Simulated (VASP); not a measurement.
# LaSb (Fm-3m) in VASP: single point with PBEsol

Aim: the single point of LaSb with PBEsol.

Program: VASP 6.6.1. These are calculated values, not measurements. Logs are shortened: lines on timing, memory, paths and dates and some standing lists are left out, and cuts for length are marked.

**1. The cell of the first run**

Symmetry: Fm-3m, No. 225, cubic system. Conventional cell: a = 6.490 Å, b = 6.490 Å, c = 6.490 Å, α = 90.00°, β = 90.00°, γ = 90.00°. Within 4.3 Å of La (site symmetry m-3m) lie 6 Sb at 3.25 Å. Sb (site symmetry m-3m) has 6 La at 3.25 Å within 4.3 Å.

**2. Single point, PBEsol**

Contents of INCAR:

```
ALGO = Normal
EDIFF = 1E-6
ENCUT = 500
GGA = PS
GGA_COMPAT = F
ISIF = 2
ISMEAR = 0
LASPH = T
LCHARG = T
LELF = T
LMAXMIX = 6
LREAL = F
LVHAR = T
LWAVE = F
NBANDS = 15
NELM = 200
PREC = Accurate
SIGMA = 0.1
```

Contents of KPOINTS:

```
k-points
0
Gamma
  18 18 18
```

Contents of POSCAR:

```
LaSb
1.0
    0.0000000000      3.2450000000      3.2450000000
    3.2450000000      0.0000000000      3.2450000000
    3.2450000000      3.2450000000      0.0000000000
La Sb
1 1
Direct
    0.0000000000      0.0000000000      0.0000000000
    0.5000000000      0.5000000000      0.5000000000
```

Potentials or basis: VASP PAW PBE potentials, release 64 (La, Sb).

Run with:

```sh
$ cat potpaw_PBE.64/La/POTCAR potpaw_PBE.64/Sb/POTCAR > POTCAR
$ mpirun -np 1 vasp_std > vasp.out
```

OUTCAR:

```text
EDIFF = 1E-6
   ENCUT = 500
   GGA = PS
   ISIF = 2
   ISMEAR = 0
   LASPH = T
   LREAL = F
   NELM = 200
   PREC = Accurate

 ion  position               nearest neighbor table
   1  0.000  0.000  0.000-   2 3.25   2 3.25   2 3.25   2 3.25   2 3.25   2 3.25
   2  0.500  0.500  0.500-   1 3.25   1 3.25   1 3.25   1 3.25   1 3.25   1 3.25

  LATTYP: Found a face centered cubic cell.
 ALAT       =     6.4900000000

  Lattice vectors:

 A1 = (   0.0000000000,   3.2450000000,   3.2450000000)
 A2 = (   3.2450000000,   0.0000000000,   3.2450000000)
 A3 = (   3.2450000000,   3.2450000000,   0.0000000000)

Analysis of symmetry for initial positions (statically):
=====================================================================
 Subroutine PRICEL returns:
 Original cell was already a primitive cell.

 Routine SETGRP: Setting up the symmetry group for a
 face centered cubic supercell.

 Subroutine GETGRP returns: Found 48 space group operations
 (whereof 48 operations were pure point group operations)
 out of a pool of 48 trial point group operations.

The static configuration has the point symmetry O_h .

Analysis of symmetry for dynamics (positions and initial velocities):
=====================================================================
 Subroutine PRICEL returns:
 Original cell was already a primitive cell.

 Routine SETGRP: Setting up the symmetry group for a
 face centered cubic supercell.

 Subroutine GETGRP returns: Found 48 space group operations
 (whereof 48 operations were pure point group operations)
 out of a pool of 48 trial point group operations.

The dynamic configuration has the point symmetry O_h .

 Subroutine INISYM returns: Found 48 space group operations
 (whereof 48 operations are pure point group operations),
 and found     1 'primitive' translations

----------------------------------------------------------------------------------------

                                     Primitive cell

  volume of cell :      68.3399

  direct lattice vectors                    reciprocal lattice vectors
     0.000000000  3.245000000  3.245000000    -0.154083205  0.154083205  0.154083205
     3.245000000  0.000000000  3.245000000     0.154083205 -0.154083205  0.154083205
     3.245000000  3.245000000  0.000000000     0.154083205  0.154083205 -0.154083205

  length of vectors
     4.589123010  4.589123010  4.589123010     0.266879940  0.266879940  0.266879940

  position of ions in fractional coordinates (direct lattice)
     0.000000000  0.000000000  0.000000000
     0.500000000  0.500000000  0.500000000

  ion indices of the primitive-cell ions
   primitive index   ion index
                 1           1
                 2           2

----------------------------------------------------------------------------------------

 KPOINTS: k-points

Automatic generation of k-mesh.
 Grid dimensions read from file:
 generate k-points for:   18   18   18

 Generating k-lattice:

  Cartesian coordinates                     Fractional coordinates (reciprocal lattice)
    -0.008560178  0.008560178  0.008560178     0.055555556  0.000000000  0.000000000
     0.008560178 -0.008560178  0.008560178     0.000000000  0.055555556  0.000000000
     0.008560178  0.008560178 -0.008560178     0.000000000  0.000000000  0.055555556

  Length of vectors
     0.014826663  0.014826663  0.014826663

  Shift w.r.t. Gamma in fractional coordinates (k-lattice)
     0.000000000  0.000000000  0.000000000

 Subroutine IBZKPT returns following result:
 ===========================================

 Found    195 irreducible k-points:

 Following reciprocal coordinates:
            Coordinates               Weight
  0.000000  0.000000  0.000000      1.000000
  0.055556  0.000000  0.000000      8.000000
  0.111111  0.000000  0.000000      8.000000
  0.166667  0.000000  0.000000      8.000000
  0.222222  0.000000  0.000000      8.000000
  0.277778  0.000000  0.000000      8.000000
[... 16 lines left out ...]
 -0.277778  0.055556  0.000000     24.000000
 -0.222222  0.055556  0.000000     24.000000
 [... further k-points ...]
   k-points           NKPTS =    195   k-points in BZ     NKDIM =    195   number of bands    NBANDS=     15
   number of dos      NEDOS =    301   number of ions     NIONS =      2
   total plane-waves  NPLWV =  46656
   dimension x,y,z NGX =    36 NGY =   36 NGZ =   36
   dimension x,y,z NGXF=    72 NGYF=   72 NGZF=   72
   ions per type =               1   1
   NGX,Y,Z   is equivalent  to a cutoff of  13.04, 13.04, 13.04 a.u.
   NGXF,Y,Z  is equivalent  to a cutoff of  26.08, 26.08, 26.08 a.u.
 SYSTEM =  unknown system
   PREC   = accura    normal or accurate (medium, high low for compatibility)
   ISTART =      0    job   : 0-new  1-cont  2-samecut
   ICHARG =      2    charge: 1-file 2-atom 10-const
   ISPIN  =      1    spin polarized calculation?
   LNONCOLLINEAR =      F non collinear calculations
   LSORBIT =      F    spin-orbit coupling
   LASPH  =      T    aspherical Exc in radial PAW
   ENCUT  =  500.0 eV  36.75 Ry    6.06 a.u.   8.37  8.37  8.37*2*pi/ulx,y,z
   NELM   =    200;   NELMIN=  2; NELMDL= -5     # of ELM steps
   EDIFF  = 0.1E-05   stopping-criterion for ELM
   LREAL  =      F    real-space projection
   EDIFFG = 0.1E-04   stopping-criterion for IOM
   NSW    =      0    number of steps for IOM
   IBRION =     -1    ionic relax: 0-MD 1-quasi-New 2-CG
   NFREE  =      0    steps in history (QN), initial steepest desc. (CG)
   ISIF   =      2    stress and relaxation
   ISYM   =      2    0-nonsym 1-usesym 2-fastsym
   POTIM  = 0.5000    time-step for ionic-motion
   TEBEG  =    0.0;   TEEND  =   0.0 temperature during run
   PSTRESS=    0.0 pullay stress
   NELECT =      16.0000    total number of electrons
   NUPDOWN=      -1.0000    fix difference up-down
   EMIN   =  10.00;   EMAX   =-10.00  energy-range for DOS
   EFERMI =   0.00;   METHOD = LEGACY
   ISMEAR =     0;   SIGMA  =   0.10  broadening in eV -4-tet -1-fermi 0-gaus
   EFERMI_NEDOS =   21; number of points for ismear=-14 and -15
   IALGO  =     38    algorithm
   IMIX   =      4    mixing-type and parameters
     AMIX     =   0.40;   BMIX     =  1.00
     AMIX_MAG =   1.60;   BMIX_MAG =  1.00
  volume/ion in A,a.u.               =      34.17       230.59
  Fermi-wavevector in a.u.,A,eV,Ry     =   1.008998  1.906729 13.851767  1.018076
  Thomas-Fermi vector in A             =   2.141899
   LORBIT       =      0    0 simple, 1 ext, 2 COOP (PROOUT), +10 PAW based schemes
   GGA     = PS    functional components
   LHFCALC =     F    Hartree Fock is set to
   AEXX    =    0.0000 exact exchange contribution
   IVDW    =     0    specifies the selected vdW correction
   LEPSILON=     F    determine dielectric tensor
   LRPA    =     F    only Hartree local field effects (RPA)
 non-spin polarized calculation
 Gauss-broadening in eV      SIGMA  =   0.10
  energy-cutoff  :      500.00
  volume of cell :       68.34
 maximum number of plane-waves:      1807
 NGX is ok and might be reduce to    36
   NGX = 17   NGY = 17   NGZ = 17

 number of electron      15.9999999 magnetization

 Free energy of the ion-electron system (eV)
  ---------------------------------------------------
  ext. energy  EPLUGINS =         0.00000000
  ---------------------------------------------------
  free energy    TOTEN  =       -12.40862898 eV

  energy without entropy =      -12.40724048  energy(sigma->0) =      -12.40793473

 E-fermi :   6.5900     XC(G=0):  -9.5326

 val. band max:        6.5644758576   @ k =   0.5000   0.4444   0.0000
 cond. band min:       6.5931505874   @ k =   0.4444   0.3889   0.0000
 fundamental gap:      0.0286747298
 Fermi energy:         6.5900100247

 k-point     1 :       0.0000    0.0000    0.0000
  band No.  band energies     occupation
      1     -25.9232      2.00000
      2      -9.5402      2.00000
      3      -9.5402      2.00000
      4      -9.5402      2.00000
      5      -2.3815      2.00000
      6       6.7994      0.00306
      7       6.7994      0.00306
      8       6.7994      0.00306
      9       7.8137      0.00000
     10       7.8137      0.00000
     11       7.8137      0.00000
     12       8.5359      0.00000
     13       8.5359      0.00000
     14       8.5930      0.00000
     15       8.9952      0.00000

 k-point     2 :       0.0556    0.0000    0.0000
  band No.  band energies     occupation
      1     -25.9226      2.00000
      2      -9.5516      2.00000
      3      -9.5407      2.00000
      4      -9.5407      2.00000
      5      -2.3474      2.00000
      6       6.5945      0.94904
      7       6.6725      0.24319
      8       6.6725      0.24319
      9       7.8475      0.00000
     10       7.8582      0.00000
     11       7.8582      0.00000
     12       8.6005      0.00000
     13       8.6005      0.00000
     14       8.6291      0.00000
     15       9.0011      0.00000

 k-point     3 :       0.1111    0.0000    0.0000
  band No.  band energies     occupation
      1     -25.9210      2.00000
      2      -9.5838      2.00000
      3      -9.5419      2.00000
      4      -9.5419      2.00000
      5      -2.2482      2.00000
      6       6.1254      2.00000
      7       6.3829      1.99660
      8       6.3829      1.99660
      9       7.8875      0.00000
     10       7.9658      0.00000
     11       7.9658      0.00000
     12       8.7113      0.00000
     13       8.7174      0.00000
     14       8.7174      0.00000
     15       8.9968      0.00000
[... 343 lines left out ...]
 k-point    23 :      -0.2778    0.0556    0.0000
  band No.  band energies     occupation
      1     -25.9109      2.00000
      2      -9.7680      2.00000
      3      -9.5616      2.00000
      4      -9.5441      2.00000
      5      -1.5862      2.00000
      6       4.2806      2.00000
      7       5.2887      2.00000
      8       5.4640      2.00000
      9       8.0832      0.00000
     10       8.4238      0.00000
     11       8.6009      0.00000
     12       8.8593      0.00000
     13       8.8916      0.00000
     14       8.9186      0.00000
     15       9.0011      0.00000

 k-point    24 :      -0.2222    0.0556    0.0000
  band No.  band energies     occupation
      1     -25.9140      2.00000
      2      -9.7106      2.00000
      3      -9.5591      2.00000
      4      -9.5413      2.00000
      5      -1.8057      2.00000
      6       4.7590      2.00000
      7       5.5266      2.00000
      8       5.7407      2.00000
      9       7.9907      0.00000
     10       8.2530      0.00000
     11       8.4873      0.00000
     12       8.8277      0.00000
     13       8.8758      0.00000
     14       8.8813      0.00000
     15       9.0004      0.00000

 [... further k-points ...]

------------------------ aborting loop because EDIFF is reached ----------------------------------------

  FORCE on cell =-STRESS in cart. coord.  units (eV):
  Direction    XX          YY          ZZ          XY          YZ          ZX
  --------------------------------------------------------------------------------------
  -------------------------------------------------------------------------------------
  Total       -0.4186728     -0.4186728     -0.4186728      0.0000000     -0.0000000     -0.0000000
  in kB       -9.8154735     -9.8154735     -9.8154735      0.0000000     -0.0000000     -0.0000000
  external PRESSURE =      -9.8154735 kB  Pullay stress =       0.0000000 kB

 VOLUME and BASIS-vectors are now :
 -----------------------------------------------------------------------------
  energy-cutoff  :      500.00
  volume of cell :       68.34
      direct lattice vectors                 reciprocal lattice vectors
     0.000000000  3.245000000  3.245000000    -0.154083205  0.154083205  0.154083205
     3.245000000  0.000000000  3.245000000     0.154083205 -0.154083205  0.154083205
     3.245000000  3.245000000  0.000000000     0.154083205  0.154083205 -0.154083205

 POSITION                                       TOTAL-FORCE (eV/Angst)
 -----------------------------------------------------------------------------------
      0.00000      0.00000      0.00000         0.000000      0.000000      0.000000
      3.24500      3.24500      3.24500        -0.000000     -0.000000     -0.000000
 -----------------------------------------------------------------------------------
    total drift:                                0.000000      0.000000      0.000000

  FREE ENERGIE OF THE ION-ELECTRON SYSTEM (eV)
  ---------------------------------------------------
  free  energy   TOTEN  =       -12.4086289831 eV

  energy  without entropy=      -12.4072404775  energy(sigma->0) =      -12.40793473
```

Run time: 5 min. Hardware: 1 thread of Intel Xeon (Emerald Rapids), shared host; peak memory 0.4 GiB.

What came out:

```
Free energy            : -12.4086 eV
Pressure               : -1.0 GPa
Band gap on the k mesh : zero (bands 8 and 9 overlap by 0.50 eV)
```

Caveat: the PAW data sets were made with another functional, which shifts forces and pressure a little; spin-orbit coupling is left out, which moves the levels of the heavy elements.

The gap in the log of VASP goes by the Fermi energy; the results here count the filled bands.